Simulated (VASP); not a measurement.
# MnSe (F-43m) in VASP: single point with PBEsol

Aim: the single point of MnSe with PBEsol.

Everything below comes from runs of VASP 6.6.1. Logs are shortened: lines on timing, memory, paths and dates and some standing lists are left out, and cuts for length are marked.

### 1 The crystal as given

The structure is cubic, space group F-43m (No. 216). The conventional cell has a = 5.820 Å, b = 5.820 Å, c = 5.820 Å, α = 90.00°, β = 90.00°, γ = 90.00°. Mn (site symmetry -43m) is surrounded by 4 Se at 2.52 Å. Se (site symmetry -43m) has 4 Mn at 2.52 Å as nearest neighbours.

### 2 Single point, PBEsol, collinear spin, typed start

File INCAR:

```
PREC = Accurate
ENCUT = 520
EDIFF = 1E-6
ISMEAR = 0
SIGMA = 0.15
LREAL = False
LASPH = True
NELM = 150
ALGO = Normal
ISIF = 2
LWAVE = False
LCHARG = False
ISPIN = 2
MAGMOM = 4.58 0
LORBIT = 11
LMAXMIX = 4
GGA = PS
NBANDS = 20
```

File KPOINTS:

```
regular mesh
0
Gamma
  14 14 14
```

File POSCAR:

```
MnSe
1.0
    0.0000000000      2.9100000000      2.9100000000
    2.9100000000      0.0000000000      2.9100000000
    2.9100000000      2.9100000000      0.0000000000
Mn Se
1 1
Direct
    0.0000000000      0.0000000000      0.0000000000
    0.7500000000      0.7500000000      0.7500000000
```

Potentials or basis: VASP PAW PBE potentials, release 64 (Mn_pv, Se).

Command:

```console
$ cat potpaw_PBE.64/Mn_pv/POTCAR potpaw_PBE.64/Se/POTCAR > POTCAR
$ mpirun -np 1 vasp_std > vasp.out
```

OUTCAR:

```text
PREC = Accurate
   ENCUT = 520
   EDIFF = 1E-6
   ISMEAR = 0
   LREAL = False
   LASPH = True
   NELM = 150
   ISIF = 2
   ISPIN = 2
   LORBIT = 11
   GGA = PS

 ion  position               nearest neighbor table
   1  0.000  0.000  0.000-   2 2.52   2 2.52   2 2.52   2 2.52
   2  0.750  0.750  0.750-   1 2.52   1 2.52   1 2.52   1 2.52

  LATTYP: Found a face centered cubic cell.
 ALAT       =     5.8200000000

  Lattice vectors:

 A1 = (   0.0000000000,   2.9100000000,   2.9100000000)
 A2 = (   2.9100000000,   0.0000000000,   2.9100000000)
 A3 = (   2.9100000000,   2.9100000000,   0.0000000000)

Analysis of symmetry for initial positions (statically):
=====================================================================
 Subroutine PRICEL returns:
 Original cell was already a primitive cell.

 Routine SETGRP: Setting up the symmetry group for a
 face centered cubic supercell.

 Subroutine GETGRP returns: Found 24 space group operations
 (whereof 24 operations were pure point group operations)
 out of a pool of 48 trial point group operations.

The static configuration has the point symmetry T_d .

Analysis of symmetry for dynamics (positions and initial velocities):
=====================================================================
 Subroutine PRICEL returns:
 Original cell was already a primitive cell.

 Routine SETGRP: Setting up the symmetry group for a
 face centered cubic supercell.

 Subroutine GETGRP returns: Found 24 space group operations
 (whereof 24 operations were pure point group operations)
 out of a pool of 48 trial point group operations.

The dynamic configuration has the point symmetry T_d .

Analysis of structural, dynamic, and magnetic symmetry:
=====================================================================
 Subroutine PRICEL returns:
 Original cell was already a primitive cell.

 Routine SETGRP: Setting up the symmetry group for a
 face centered cubic supercell.

 Subroutine GETGRP returns: Found 24 space group operations
 (whereof 24 operations were pure point group operations)
 out of a pool of 48 trial point group operations.

The overall configuration has the point symmetry T_d .

 Subroutine INISYM returns: Found 24 space group operations
 (whereof 24 operations are pure point group operations),
 and found     1 'primitive' translations

----------------------------------------------------------------------------------------

                                     Primitive cell

  volume of cell :      49.2843

  direct lattice vectors                    reciprocal lattice vectors
     0.000000000  2.910000000  2.910000000    -0.171821306  0.171821306  0.171821306
     2.910000000  0.000000000  2.910000000     0.171821306 -0.171821306  0.171821306
     2.910000000  2.910000000  0.000000000     0.171821306  0.171821306 -0.171821306

  length of vectors
     4.115361467  4.115361467  4.115361467     0.297603232  0.297603232  0.297603232

  position of ions in fractional coordinates (direct lattice)
     0.000000000  0.000000000  0.000000000
     0.750000000  0.750000000  0.750000000

  ion indices of the primitive-cell ions
   primitive index   ion index
                 1           1
                 2           2

----------------------------------------------------------------------------------------

 KPOINTS: regular mesh

Automatic generation of k-mesh.
 Grid dimensions read from file:
 generate k-points for:   14   14   14

 Generating k-lattice:

  Cartesian coordinates                     Fractional coordinates (reciprocal lattice)
    -0.012272950  0.012272950  0.012272950     0.071428571  0.000000000  0.000000000
     0.012272950 -0.012272950  0.012272950     0.000000000  0.071428571  0.000000000
     0.012272950  0.012272950 -0.012272950     0.000000000  0.000000000  0.071428571

  Length of vectors
     0.021257374  0.021257374  0.021257374

  Shift w.r.t. Gamma in fractional coordinates (k-lattice)
     0.000000000  0.000000000  0.000000000

 Subroutine IBZKPT returns following result:
 ===========================================

 Found    104 irreducible k-points:

 Following reciprocal coordinates:
            Coordinates               Weight
  0.000000  0.000000  0.000000      1.000000
  0.071429  0.000000  0.000000      8.000000
  0.142857  0.000000  0.000000      8.000000
  0.214286  0.000000  0.000000      8.000000
  0.285714  0.000000  0.000000      8.000000
  0.357143  0.000000  0.000000      8.000000
[... 16 lines left out ...]
  0.214286  0.142857  0.000000     24.000000
  0.285714  0.142857  0.000000     24.000000
 [... further k-points ...]
   k-points           NKPTS =    104   k-points in BZ     NKDIM =    104   number of bands    NBANDS=     20
   number of dos      NEDOS =    301   number of ions     NIONS =      2
   total plane-waves  NPLWV =  32768
   dimension x,y,z NGX =    32 NGY =   32 NGZ =   32
   dimension x,y,z NGXF=    64 NGYF=   64 NGZF=   64
   ions per type =               1   1
   NGX,Y,Z   is equivalent  to a cutoff of  12.93, 12.93, 12.93 a.u.
   NGXF,Y,Z  is equivalent  to a cutoff of  25.85, 25.85, 25.85 a.u.
 SYSTEM =  unknown system
   PREC   = accura    normal or accurate (medium, high low for compatibility)
   ISTART =      0    job   : 0-new  1-cont  2-samecut
   ICHARG =      2    charge: 1-file 2-atom 10-const
   ISPIN  =      2    spin polarized calculation?
   LNONCOLLINEAR =      F non collinear calculations
   LSORBIT =      F    spin-orbit coupling
   LASPH  =      T    aspherical Exc in radial PAW
   ENCUT  =  520.0 eV  38.22 Ry    6.18 a.u.   7.65  7.65  7.65*2*pi/ulx,y,z
   NELM   =    150;   NELMIN=  2; NELMDL= -5     # of ELM steps
   EDIFF  = 0.1E-05   stopping-criterion for ELM
   LREAL  =      F    real-space projection
[... 7 lines left out ...]
   TEBEG  =    0.0;   TEEND  =   0.0 temperature during run
   PSTRESS=    0.0 pullay stress
   NELECT =      19.0000    total number of electrons
   NUPDOWN=      -1.0000    fix difference up-down
   EMIN   =  10.00;   EMAX   =-10.00  energy-range for DOS
   EFERMI =   0.00;   METHOD = LEGACY
   ISMEAR =     0;   SIGMA  =   0.15  broadening in eV -4-tet -1-fermi 0-gaus
   EFERMI_NEDOS =   21; number of points for ismear=-14 and -15
   IALGO  =     38    algorithm
   IMIX   =      4    mixing-type and parameters
     AMIX     =   0.40;   BMIX     =  1.00
     AMIX_MAG =   1.60;   BMIX_MAG =  1.00
  volume/ion in A,a.u.               =      24.64       166.29
  Fermi-wavevector in a.u.,A,eV,Ry     =   1.191488  2.251586 19.315428  1.419644
  Thomas-Fermi vector in A             =   2.327549
   LORBIT       =     11    0 simple, 1 ext, 2 COOP (PROOUT), +10 PAW based schemes
   GGA     = PS    functional components
   LHFCALC =     F    Hartree Fock is set to
   AEXX    =    0.0000 exact exchange contribution
   IVDW    =     0    specifies the selected vdW correction
   LEPSILON=     F    determine dielectric tensor
   LRPA    =     F    only Hartree local field effects (RPA)
 spin polarized calculation
 Gauss-broadening in eV      SIGMA  =   0.15
  energy-cutoff  :      520.00
  volume of cell :       49.28
 maximum number of plane-waves:      1363
   NGX = 15   NGY = 15   NGZ = 15

 number of electron      19.0000013 magnetization       4.8685230

 Free energy of the ion-electron system (eV)
  ---------------------------------------------------
  ext. energy  EPLUGINS =         0.00000000
  ---------------------------------------------------
  free energy    TOTEN  =       -13.88438020 eV

  energy without entropy =      -13.87314797  energy(sigma->0) =      -13.87876409

 E-fermi :   3.6375     XC(G=0):  -9.3231

 val. band max:        3.6352808946   @ k =   0.5000   0.4286   0.0000
 cond. band min:       3.6380415291   @ k =  -0.3571   0.5000   0.1429
 fundamental gap:      0.0027606345
 Fermi energy:         3.6374641359

 spin component 1

 k-point     1 :       0.0000    0.0000    0.0000
  band No.  band energies     occupation
      1     -46.9783      1.00000
      2     -46.9783      1.00000
      3     -46.9783      1.00000
      4     -10.2853      1.00000
      5      -0.9766      1.00000
      6      -0.9766      1.00000
[... 12 lines left out ...]
     19      14.2702      0.00000
     20      15.0996      0.00000

 k-point     2 :       0.0714    0.0000    0.0000
  band No.  band energies     occupation
      1     -46.9784      1.00000
      2     -46.9783      1.00000
      3     -46.9783      1.00000
      4     -10.2580      1.00000
      5      -1.0265      1.00000
      6      -0.9650      1.00000
[... 498 lines left out ...]
 k-point    24 :       0.2857    0.1429    0.0000
  band No.  band energies     occupation
      1     -46.9794      1.00000
      2     -46.9786      1.00000
      3     -46.9786      1.00000
      4      -9.9400      1.00000
      5      -1.5059      1.00000
      6      -0.8448      1.00000
[... 12 lines left out ...]
     19      14.9156      0.00000
     20      17.5505      0.00000

 [... further k-points ...]

 spin component 2

 k-point     1 :       0.0000    0.0000    0.0000
  band No.  band energies     occupation
      1     -42.4978      1.00000
      2     -42.4978      1.00000
      3     -42.4978      1.00000
      4     -10.0248      1.00000
      5       0.7229      1.00000
      6       0.7229      1.00000
[... 12 lines left out ...]
     19      15.1993      0.00000
     20      15.9448      0.00000

 k-point     2 :       0.0714    0.0000    0.0000
  band No.  band energies     occupation
      1     -42.4980      1.00000
      2     -42.4979      1.00000
      3     -42.4979      1.00000
      4      -9.9993      1.00000
      5       0.5861      1.00000
      6       0.7269      1.00000
[... 498 lines left out ...]
 k-point    24 :       0.2857    0.1429    0.0000
  band No.  band energies     occupation
      1     -42.4994      1.00000
      2     -42.4983      1.00000
      3     -42.4983      1.00000
      4      -9.7039      1.00000
      5      -0.4226      1.00000
      6       0.6644      1.00000
[... 12 lines left out ...]
     19      15.8094      0.00000
     20      18.5749      0.00000

 [... further k-points ...]

------------------------ aborting loop because EDIFF is reached ----------------------------------------

  FORCE on cell =-STRESS in cart. coord.  units (eV):
  Direction    XX          YY          ZZ          XY          YZ          ZX
  --------------------------------------------------------------------------------------
  -------------------------------------------------------------------------------------
  Total       -0.0556774     -0.0556774     -0.0556774      0.0000000      0.0000000      0.0000000
  in kB       -1.8100077     -1.8100077     -1.8100077      0.0000000      0.0000000      0.0000000
  external PRESSURE =      -1.8100077 kB  Pullay stress =       0.0000000 kB

 VOLUME and BASIS-vectors are now :
 -----------------------------------------------------------------------------
  energy-cutoff  :      520.00
  volume of cell :       49.28
      direct lattice vectors                 reciprocal lattice vectors
     0.000000000  2.910000000  2.910000000    -0.171821306  0.171821306  0.171821306
     2.910000000  0.000000000  2.910000000     0.171821306 -0.171821306  0.171821306
     2.910000000  2.910000000  0.000000000     0.171821306  0.171821306 -0.171821306

 POSITION                                       TOTAL-FORCE (eV/Angst)
 -----------------------------------------------------------------------------------
      0.00000      0.00000      0.00000        -0.000000      0.000000     -0.000000
      4.36500      4.36500      4.36500         0.000000     -0.000000      0.000000
 -----------------------------------------------------------------------------------
    total drift:                                0.000000      0.000000     -0.000000

  FREE ENERGIE OF THE ION-ELECTRON SYSTEM (eV)
  ---------------------------------------------------
  free  energy   TOTEN  =       -13.8843802036 eV

  energy  without entropy=      -13.8731479713  energy(sigma->0) =      -13.87876409

 total charge

# of ion       s       p       d       tot
------------------------------------------
    1        0.271   6.209   4.907  11.386
    2        1.436   2.441   0.032   3.908
--------------------------------------------------
tot          1.706   8.649   4.939  15.294

 magnetization (x)

# of ion       s       p       d       tot
------------------------------------------
    1        0.054   0.066   4.168   4.288
    2        0.010   0.049   0.021   0.080
--------------------------------------------------
tot          0.064   0.116   4.189   4.368
```

Wall time 2.3 min (1 thread of Intel Xeon Platinum 8488C (Sapphire Rapids), shared host); peak memory 0.31 GiB.

What came out:

```
Free energy                                           : -13.8844 eV
Pressure                                              : -0.2 GPa
Band gap on the k mesh                                : none (metal or under the smearing width)
Net moment                                            : 4.87 μB per cell
Site moments                                          : Mn +4.29; Se +0.08 μB
Valence electrons inside the program's atomic spheres : Mn 11.39; Se 3.91
```

Caveat: the PAW data sets were made with another functional, which shifts forces and pressure a little; a cell with one magnetic atom can't hold antiferromagnetic order, which such compounds often take; semilocal functionals often make such compounds metallic where correlation or magnetic order opens a gap, which also shifts bond lengths.
